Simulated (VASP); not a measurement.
# A VASP study of PbS (Galena) (r2SCAN + rVV10): structure first, properties next, part 6 of 6

How well does r2SCAN + rVV10 reproduce what experiment finds for PbS (Galena)? The cell is relaxed first, and properties follow on it. The start is a cell from a database of measured crystal structures.

VASP 6.6.1; r2SCAN with rVV10; plane waves and PAW (Pb_d, S).

So far. Step 12 (Volume scan with r2SCAN + rVV10 (run 7)): The pressure falls from -2.17 to -3.10 GPa. The parabola predicted -3.08 GPa, +0.02 GPa off. Step 14 (Fit for r2SCAN + rVV10): The fitted volume lies +0.12 % from the relaxed one. At a finite cutoff and mesh the minimum of the energy and the zero of the stress don't quite coincide, and the relaxation stops at a threshold. The relaxed cell has a = 5.944 Å (conventional setting).

The database entry behind the starting cell differs from later determinations by our own check (about 0.1 % short), so it need not match the best structure at ambient conditions.

## (15) Vibrations at Γ (r2SCAN + rVV10)

This step: r2SCAN with rVV10; plane waves and PAW (Pb_d, S) (VASP 6.6.1).

Zone-centre modes test whether the atoms sit at a minimum within this cell. IBRION = 6 takes the force constants from differences of forces between displaced cells, so the forces must be tight.

File INCAR:

```
SYSTEM = PbS
PREC = Accurate
ENCUT = 400
EDIFF = 1E-08
NELM = 100
ISMEAR = 0
SIGMA = 0.05
LREAL = .FALSE.
ALGO = Normal
METAGGA = R2SCAN
LUSE_VDW = .TRUE.
IVDW_NL = 2
BPARAM = 11.95
CPARAM = 0.0093
LASPH = .TRUE.
NBANDS = 16
LORBIT = 11
LWAVE = .FALSE.
LCHARG = .FALSE.
KPAR = 2
IBRION = 6
NFREE = 2
POTIM = 0.015
ISIF = 2
NSW = 1
```

File POSCAR:

```
PbS
1.0
    0.0000000000      2.9719369847      2.9719369847
    2.9719369847      0.0000000000      2.9719369847
    2.9719369847      2.9719369847      0.0000000000
Pb S
1 1
Direct
    0.0000000000      0.0000000000      0.0000000000
    0.5000000000      0.5000000000      0.5000000000
```

File KPOINTS:

```
Automatic mesh
0
Gamma
13 13 13
0 0 0
```

Potentials, in the order of the species: Pb_d and S (PBE family, release 64).

The run is started by

```bash
> mpirun -np 2 vasp_std
```

The program printed:

```text
[... set-up lines as in an earlier step ...]
 entering main loop
       N       E                     dE             d eps       ncg     rms          rms(c)
Total rVV10 correction in eV:      0.4760267    21.8498791
Total rVV10 correction in eV:      0.4760267    21.8498791
DAV:   1     0.855671336422E+02    0.85567E+02   -0.86241E+03  2704   0.111E+03
DAV:   2    -0.604427242010E+02   -0.14601E+03   -0.14138E+03  3032   0.304E+02
DAV:   3    -0.699705954897E+02   -0.95279E+01   -0.94631E+01  3488   0.834E+01
DAV:   4    -0.701795276143E+02   -0.20893E+00   -0.20886E+00  3472   0.148E+01
DAV:   5    -0.701887691429E+02   -0.92415E-02   -0.92413E-02  3936   0.266E+00    0.462E+00
Total rVV10 correction in eV:      0.4867072    21.8498784
Total rVV10 correction in eV:      0.4867072    21.8498784
DAV:   6    -0.650991918817E+02    0.50896E+01   -0.22667E+00  3392   0.266E+01    0.371E+00
Total rVV10 correction in eV:      0.4951266    21.8498783
Total rVV10 correction in eV:      0.4951266    21.8498783
DAV:   7    -0.650906086475E+02    0.85832E-02   -0.28358E-01  3496   0.448E+00    0.235E+00
Total rVV10 correction in eV:      0.4984844    21.8498784
Total rVV10 correction in eV:      0.4984844    21.8498784
DAV:   8    -0.651026479660E+02   -0.12039E-01   -0.17790E-02  3632   0.185E+00    0.865E-01
Total rVV10 correction in eV:      0.5019732    21.8498784
Total rVV10 correction in eV:      0.5019732    21.8498784
DAV:   9    -0.651058131021E+02   -0.31651E-02   -0.60743E-03  3240   0.879E-01    0.218E-01
Total rVV10 correction in eV:      0.5015185    21.8498784
Total rVV10 correction in eV:      0.5015185    21.8498784
DAV:  10    -0.651057863285E+02    0.26774E-04   -0.83606E-04  3704   0.487E-01    0.856E-02
Total rVV10 correction in eV:      0.5020374    21.8498784
Total rVV10 correction in eV:      0.5020374    21.8498784
DAV:  11    -0.651059240194E+02   -0.13769E-03   -0.24082E-04  3360   0.122E-01    0.454E-02
Total rVV10 correction in eV:      0.5022204    21.8498784
Total rVV10 correction in eV:      0.5022204    21.8498784
DAV:  12    -0.651058988346E+02    0.25185E-04   -0.11392E-04  3456   0.172E-01    0.184E-02
Total rVV10 correction in eV:      0.5022456    21.8498784
Total rVV10 correction in eV:      0.5022456    21.8498784
DAV:  13    -0.651059004711E+02   -0.16365E-05   -0.48817E-06  3640   0.178E-02    0.481E-03
Total rVV10 correction in eV:      0.5022171    21.8498784
Total rVV10 correction in eV:      0.5022171    21.8498784
DAV:  14    -0.651058993491E+02    0.11220E-05   -0.31249E-06  3552   0.265E-02    0.109E-03
Total rVV10 correction in eV:      0.5022172    21.8498784
Total rVV10 correction in eV:      0.5022172    21.8498784
DAV:  15    -0.651058993434E+02    0.57266E-08   -0.48015E-08  3576   0.259E-03
Total rVV10 correction in eV:      0.5022178    21.8498784
Total rVV10 correction in eV:      0.5022178    21.8498784
Total rVV10 correction in eV:      0.5022179    21.8498784
Total rVV10 correction in eV:      0.5022179    21.8498784
   1 F= -.65105899E+02 E0= -.65105899E+02  d E =-.329294E-14
 Found     2 degrees of freedom:
 Finite differences POTIM= 0.01500 DOF=   2
 bond charge predicted
       N       E                     dE             d eps       ncg     rms          rms(c)
Total rVV10 correction in eV:      0.5022265    21.8498784
Total rVV10 correction in eV:      0.5022265    21.8498784
DAV:   1    -0.650985275167E+02    0.73718E-02   -0.16341E+00  8216   0.718E+00    0.968E-02
Total rVV10 correction in eV:      0.5021877    21.8498787
Total rVV10 correction in eV:      0.5021877    21.8498787
DAV:   2    -0.651058438204E+02   -0.73163E-02   -0.36434E-02  8248   0.183E+00    0.470E-02
Total rVV10 correction in eV:      0.5022026    21.8498787
Total rVV10 correction in eV:      0.5022026    21.8498787
DAV:   3    -0.651058464678E+02   -0.26473E-05   -0.30976E-04  8760   0.157E-01    0.329E-02
Total rVV10 correction in eV:      0.5022160    21.8498787
Total rVV10 correction in eV:      0.5022160    21.8498787
DAV:   4    -0.651058519466E+02   -0.54788E-05   -0.71996E-05  8568   0.124E-01    0.108E-02
Total rVV10 correction in eV:      0.5022255    21.8498787
Total rVV10 correction in eV:      0.5022255    21.8498787
DAV:   5    -0.651058560513E+02   -0.41047E-05   -0.82818E-06  8496   0.267E-02    0.528E-03
Total rVV10 correction in eV:      0.5022289    21.8498787
Total rVV10 correction in eV:      0.5022289    21.8498787
DAV:   6    -0.651058566558E+02   -0.60450E-06   -0.21859E-06  7912   0.132E-02    0.194E-03
Total rVV10 correction in eV:      0.5022248    21.8498787
Total rVV10 correction in eV:      0.5022248    21.8498787
DAV:   7    -0.651058565404E+02    0.11536E-06   -0.25693E-07  8736   0.662E-03    0.892E-04
Total rVV10 correction in eV:      0.5022227    21.8498787
Total rVV10 correction in eV:      0.5022227    21.8498787
DAV:   8    -0.651058564876E+02    0.52826E-07   -0.55706E-08  8424   0.329E-03    0.170E-04
Total rVV10 correction in eV:      0.5022228    21.8498787
Total rVV10 correction in eV:      0.5022228    21.8498787
DAV:   9    -0.651058564941E+02   -0.65031E-08   -0.19383E-09  5232   0.477E-04
Total rVV10 correction in eV:      0.5022231    21.8498787
Total rVV10 correction in eV:      0.5022231    21.8498787
Total rVV10 correction in eV:      0.5022229    21.8498787
Total rVV10 correction in eV:      0.5022229    21.8498787
   2 F= -.65105856E+02 E0= -.65105856E+02  d E =-.326865E-14
[...]
3 F= -.65105856E+02 E0= -.65105856E+02  d E =-.326799E-14
[...]
4 F= -.65105850E+02 E0= -.65105850E+02  d E =-.326924E-14
 Finite differences progress:
  Degree of freedom:   2/  2
  Displacement:        1/  2
  Total:               3/  4
 bond charge predicted
       N       E                     dE             d eps       ncg     rms          rms(c)
Total rVV10 correction in eV:      0.5021953    21.8498783
Total rVV10 correction in eV:      0.5021953    21.8498783
DAV:   1    -0.651016522059E+02    0.41979E-02   -0.71225E-01  6272   0.324E+00    0.234E-01
Total rVV10 correction in eV:      0.5021820    21.8498783
Total rVV10 correction in eV:      0.5021820    21.8498783
DAV:   2    -0.651058690360E+02   -0.42168E-02   -0.40836E-02  8736   0.135E+00    0.574E-02
Total rVV10 correction in eV:      0.5022038    21.8498783
Total rVV10 correction in eV:      0.5022038    21.8498783
DAV:   3    -0.651058283171E+02    0.40719E-04   -0.63924E-04  7952   0.151E-01    0.388E-02
Total rVV10 correction in eV:      0.5022213    21.8498783
Total rVV10 correction in eV:      0.5022213    21.8498783
DAV:   4    -0.651058393274E+02   -0.11010E-04   -0.28262E-04  7936   0.947E-02    0.184E-02
Total rVV10 correction in eV:      0.5022190    21.8498783
Total rVV10 correction in eV:      0.5022190    21.8498783
DAV:   5    -0.651058494252E+02   -0.10098E-04   -0.61466E-05  7672   0.450E-02    0.222E-02
Total rVV10 correction in eV:      0.5022221    21.8498783
Total rVV10 correction in eV:      0.5022221    21.8498783
DAV:   6    -0.651058498155E+02   -0.39026E-06   -0.33494E-06  8408   0.124E-02    0.148E-02
Total rVV10 correction in eV:      0.5022233    21.8498783
Total rVV10 correction in eV:      0.5022233    21.8498783
DAV:   7    -0.651058501577E+02   -0.34219E-06   -0.13586E-06  7776   0.864E-03    0.219E-03
Total rVV10 correction in eV:      0.5022228    21.8498783
Total rVV10 correction in eV:      0.5022228    21.8498783
DAV:   8    -0.651058501576E+02    0.95270E-10   -0.24393E-07  8856   0.305E-03    0.717E-04
Total rVV10 correction in eV:      0.5022229    21.8498783
Total rVV10 correction in eV:      0.5022229    21.8498783
DAV:   9    -0.651058501598E+02   -0.22553E-08   -0.30104E-08  7344   0.113E-03
Total rVV10 correction in eV:      0.5022229    21.8498783
Total rVV10 correction in eV:      0.5022229    21.8498783
Total rVV10 correction in eV:      0.5022230    21.8498783
Total rVV10 correction in eV:      0.5022230    21.8498783
   5 F= -.65105850E+02 E0= -.65105850E+02  d E =-.326684E-14
 Finite differences progress:
  Degree of freedom:   2/  2
  Displacement:        2/  2
  Total:               4/  4
```

Elapsed: 19 min, on 2 MPI ranks of AMD EPYC 7R43, shared host; peak memory 0.75 GiB; 37 min of CPU time.

From OUTCAR (step 15):

```text
   k-points           NKPTS =     84   k-points in BZ     NKDIM =     84   number of bands    NBANDS=     16

   NELECT =      20.0000    total number of electrons

 E-fermi :   5.7710

 k-point     1 :       0.0000    0.0000    0.0000
  band No.  band energies     occupation
    ...
      6      -8.5596      2.00000
      7      -0.5048      2.00000
      8       3.3023      2.00000
      9       3.3029      2.00000
     10       3.3029      2.00000
     11      11.1350      0.00000
     12      11.1350      0.00000
     13      11.1374      0.00000
     14      12.7154      0.00000
     15      12.7176      0.00000
    ...

  Total        0.0166384      0.0138007      0.0138007     -0.0000000      0.0000000      0.0000000
  in kB        0.5077764      0.4211745      0.4211745     -0.0000000      0.0000000      0.0000000
  external PRESSURE =       0.4500418 kB  Pullay stress =       0.0000000 kB

 POSITION                                       TOTAL-FORCE (eV/Angst)
 -----------------------------------------------------------------------------------
      0.00000      0.00000      0.00000        -0.006410      0.000000      0.000000
      2.95694      2.97194      2.97194         0.006410      0.000000      0.000000
 -----------------------------------------------------------------------------------
    total drift:                                0.000047      0.000000      0.000000

  FREE ENERGIE OF THE ION-ELECTRON SYSTEM (eV)
  ---------------------------------------------------
  free  energy   TOTEN  =       -65.1058501598 eV

  energy  without entropy=      -65.1058501598  energy(sigma->0) =      -65.10585016

 Eigenvectors and eigenvalues of the dynamical matrix
 ----------------------------------------------------

   1 f  =    1.936423 THz    12.166903 2PiTHz   64.592110 cm-1     8.008397 meV
             X         Y         Z           dx          dy          dz
      0.000000  0.000000  0.000000    -0.358940    0.000000    0.000000
      2.971937  2.971937  2.971937     0.933361    0.000000    0.000000

   2 f  =    1.936423 THz    12.166903 2PiTHz   64.592110 cm-1     8.008397 meV
             X         Y         Z           dx          dy          dz
      0.000000  0.000000  0.000000     0.000000    0.000000   -0.358940
      2.971937  2.971937  2.971937     0.000000    0.000000    0.933361

   3 f  =    1.936423 THz    12.166903 2PiTHz   64.592110 cm-1     8.008397 meV
             X         Y         Z           dx          dy          dz
      0.000000  0.000000  0.000000     0.000000    0.358940    0.000000
      2.971937  2.971937  2.971937     0.000000   -0.933361    0.000000

   4 f/i=    0.014846 THz     0.093282 2PiTHz    0.495222 cm-1     0.061400 meV
             X         Y         Z           dx          dy          dz
      0.000000  0.000000  0.000000    -0.933361    0.000000    0.000000
      2.971937  2.971937  2.971937    -0.358940    0.000000    0.000000

   5 f/i=    0.014846 THz     0.093282 2PiTHz    0.495222 cm-1     0.061400 meV
             X         Y         Z           dx          dy          dz
      0.000000  0.000000  0.000000     0.000000    0.931019    0.066080
      2.971937  2.971937  2.971937     0.000000    0.358039    0.025412

   6 f/i=    0.014846 THz     0.093282 2PiTHz    0.495222 cm-1     0.061400 meV
             X         Y         Z           dx          dy          dz
      0.000000  0.000000  0.000000     0.000000    0.066080   -0.931019
      2.971937  2.971937  2.971937     0.000000    0.025412   -0.358039

 ELASTIC MODULI CONTR FROM IONIC RELAXATION (kBar)
 Direction    XX          YY          ZZ          XY          YZ          ZX
 --------------------------------------------------------------------------------
 XX           0.0000      0.0000      0.0000      0.0000      0.0000      0.0000
 YY           0.0000      0.0000      0.0000      0.0000      0.0000      0.0000
 ZZ           0.0000      0.0000      0.0000      0.0000      0.0000      0.0000
 XY           0.0000      0.0000      0.0000      0.0000      0.0000      0.0000
 YZ           0.0000      0.0000      0.0000      0.0000      0.0000      0.0000
 ZX           0.0000      0.0000      0.0000      0.0000      0.0000      0.0000
 --------------------------------------------------------------------------------

[... 6 parts as in an earlier step ...]

[... 10 further parts left out ...]
```

The last energy, forces, stress and levels in OUTCAR belong to the last displaced cell, not to the cell of POSCAR.

This step gave:

```
irreducible k-points      : 84
pressure of the cell      : 0.04280 GPa
largest force of the cell : 0 eV/Å
```

Transverse limit, no LO-TO splitting. Modes at Γ, with each element's share of the kinetic energy:

```
mode  frequency (cm⁻¹)  symmetry  Pb %  S %
   1              -0.5  acoustic    87   13
   2              -0.5  acoustic    87   13
   3              -0.5  acoustic    87   13
   4              64.6       T1u    13   87
   5              64.6       T1u    13   87
   6              64.6       T1u    13   87
```

Displacements in mode 5 (64.6 cm⁻¹), the largest set to 1:
```
Pb1  0.00  0.00 -0.15
S2   0.00  0.00  1.00
```

The three acoustic modes lie within 0.5 cm⁻¹ of zero, and all others are real. By the characters of their eigenvectors the optical modes sort into (cm⁻¹) infrared active: T1u 65.

## (16) Results

- relaxed volume: 26.25 Å³/atom
- relaxed conventional cell a, b, c: 5.944, 5.944, 5.944 Å
- space group after relaxing, within 0.02 Å: Fm-3m (No. 225)
- band gap: 0.600 eV, direct
- gap among the points of the DOS mesh alone, an upper bound: 0.599 eV
- bulk modulus from the fit: 60.1 GPa
- volume from the fit: 26.3 Å³/atom
- highest zone-centre mode: 64.6 cm⁻¹

What this shows: With r2SCAN + rVV10, PbS (Galena) relaxes to 26.25 Å³/atom in space group Fm-3m (held by the symmetry of the run), has a direct gap of 0.600 eV and has a bulk modulus of 60.1 GPa. Against the listed cell the volume lies +0.6 %. Bands along the symmetry lines (r2SCAN + rVV10): On this path the gap is direct, 0.60 eV, with the valence top at L and the conduction bottom at L. Vibrations at Γ (r2SCAN + rVV10): The highest mode in this list at Γ, 64.6 cm⁻¹, is mostly motion of S (87 % of the kinetic energy). Spin-orbit coupling is left out, and with elements this heavy it would split and shift bands near the edges, and it can change the kind of a small gap. Modes at Γ alone can't show that the crystal is stable at other wave vectors, and the LO-TO splitting is not included. No search among competing phases was made, and a listed structure need not be the one stable at ambient conditions. All values are for a static lattice at zero temperature.

Computed beside measured:

```
          quantity  measured  Birch-Murnaghan fit, r2SCAN with rVV10
bulk modulus (GPa)        51                            60 (+17.9 %)
```

Measured values from arxiv:cond-mat/0210013 (2002).

How well it matches: The bulk modulus is off by +17.9 %: a clear miss. The grades are ours: good and fair within 5 and 12 % for the bulk modulus. For bulk modulus the calculation has a static lattice, without zero-point motion or thermal expansion.

[Lines on the potential files, build, host, timing and source positions are cut from VASP's logs without a mark.]

[Logs are printed without paths, hosts, clocks, repeated set-up lines and the standing remarks that a program may print on its own settings, such as how far it seeks lower states.]

[Hosts, paths, dates, database ids (printed as entryN), source tags and the programs' standing remarks are cut or masked in the printed files.]

[A measured line is paired with the nearest computed mode of its activity, which favours agreement.]

[In band tables of VASP the shares of atoms and orbitals are scaled to a sum of 1 inside the atoms' spheres.]
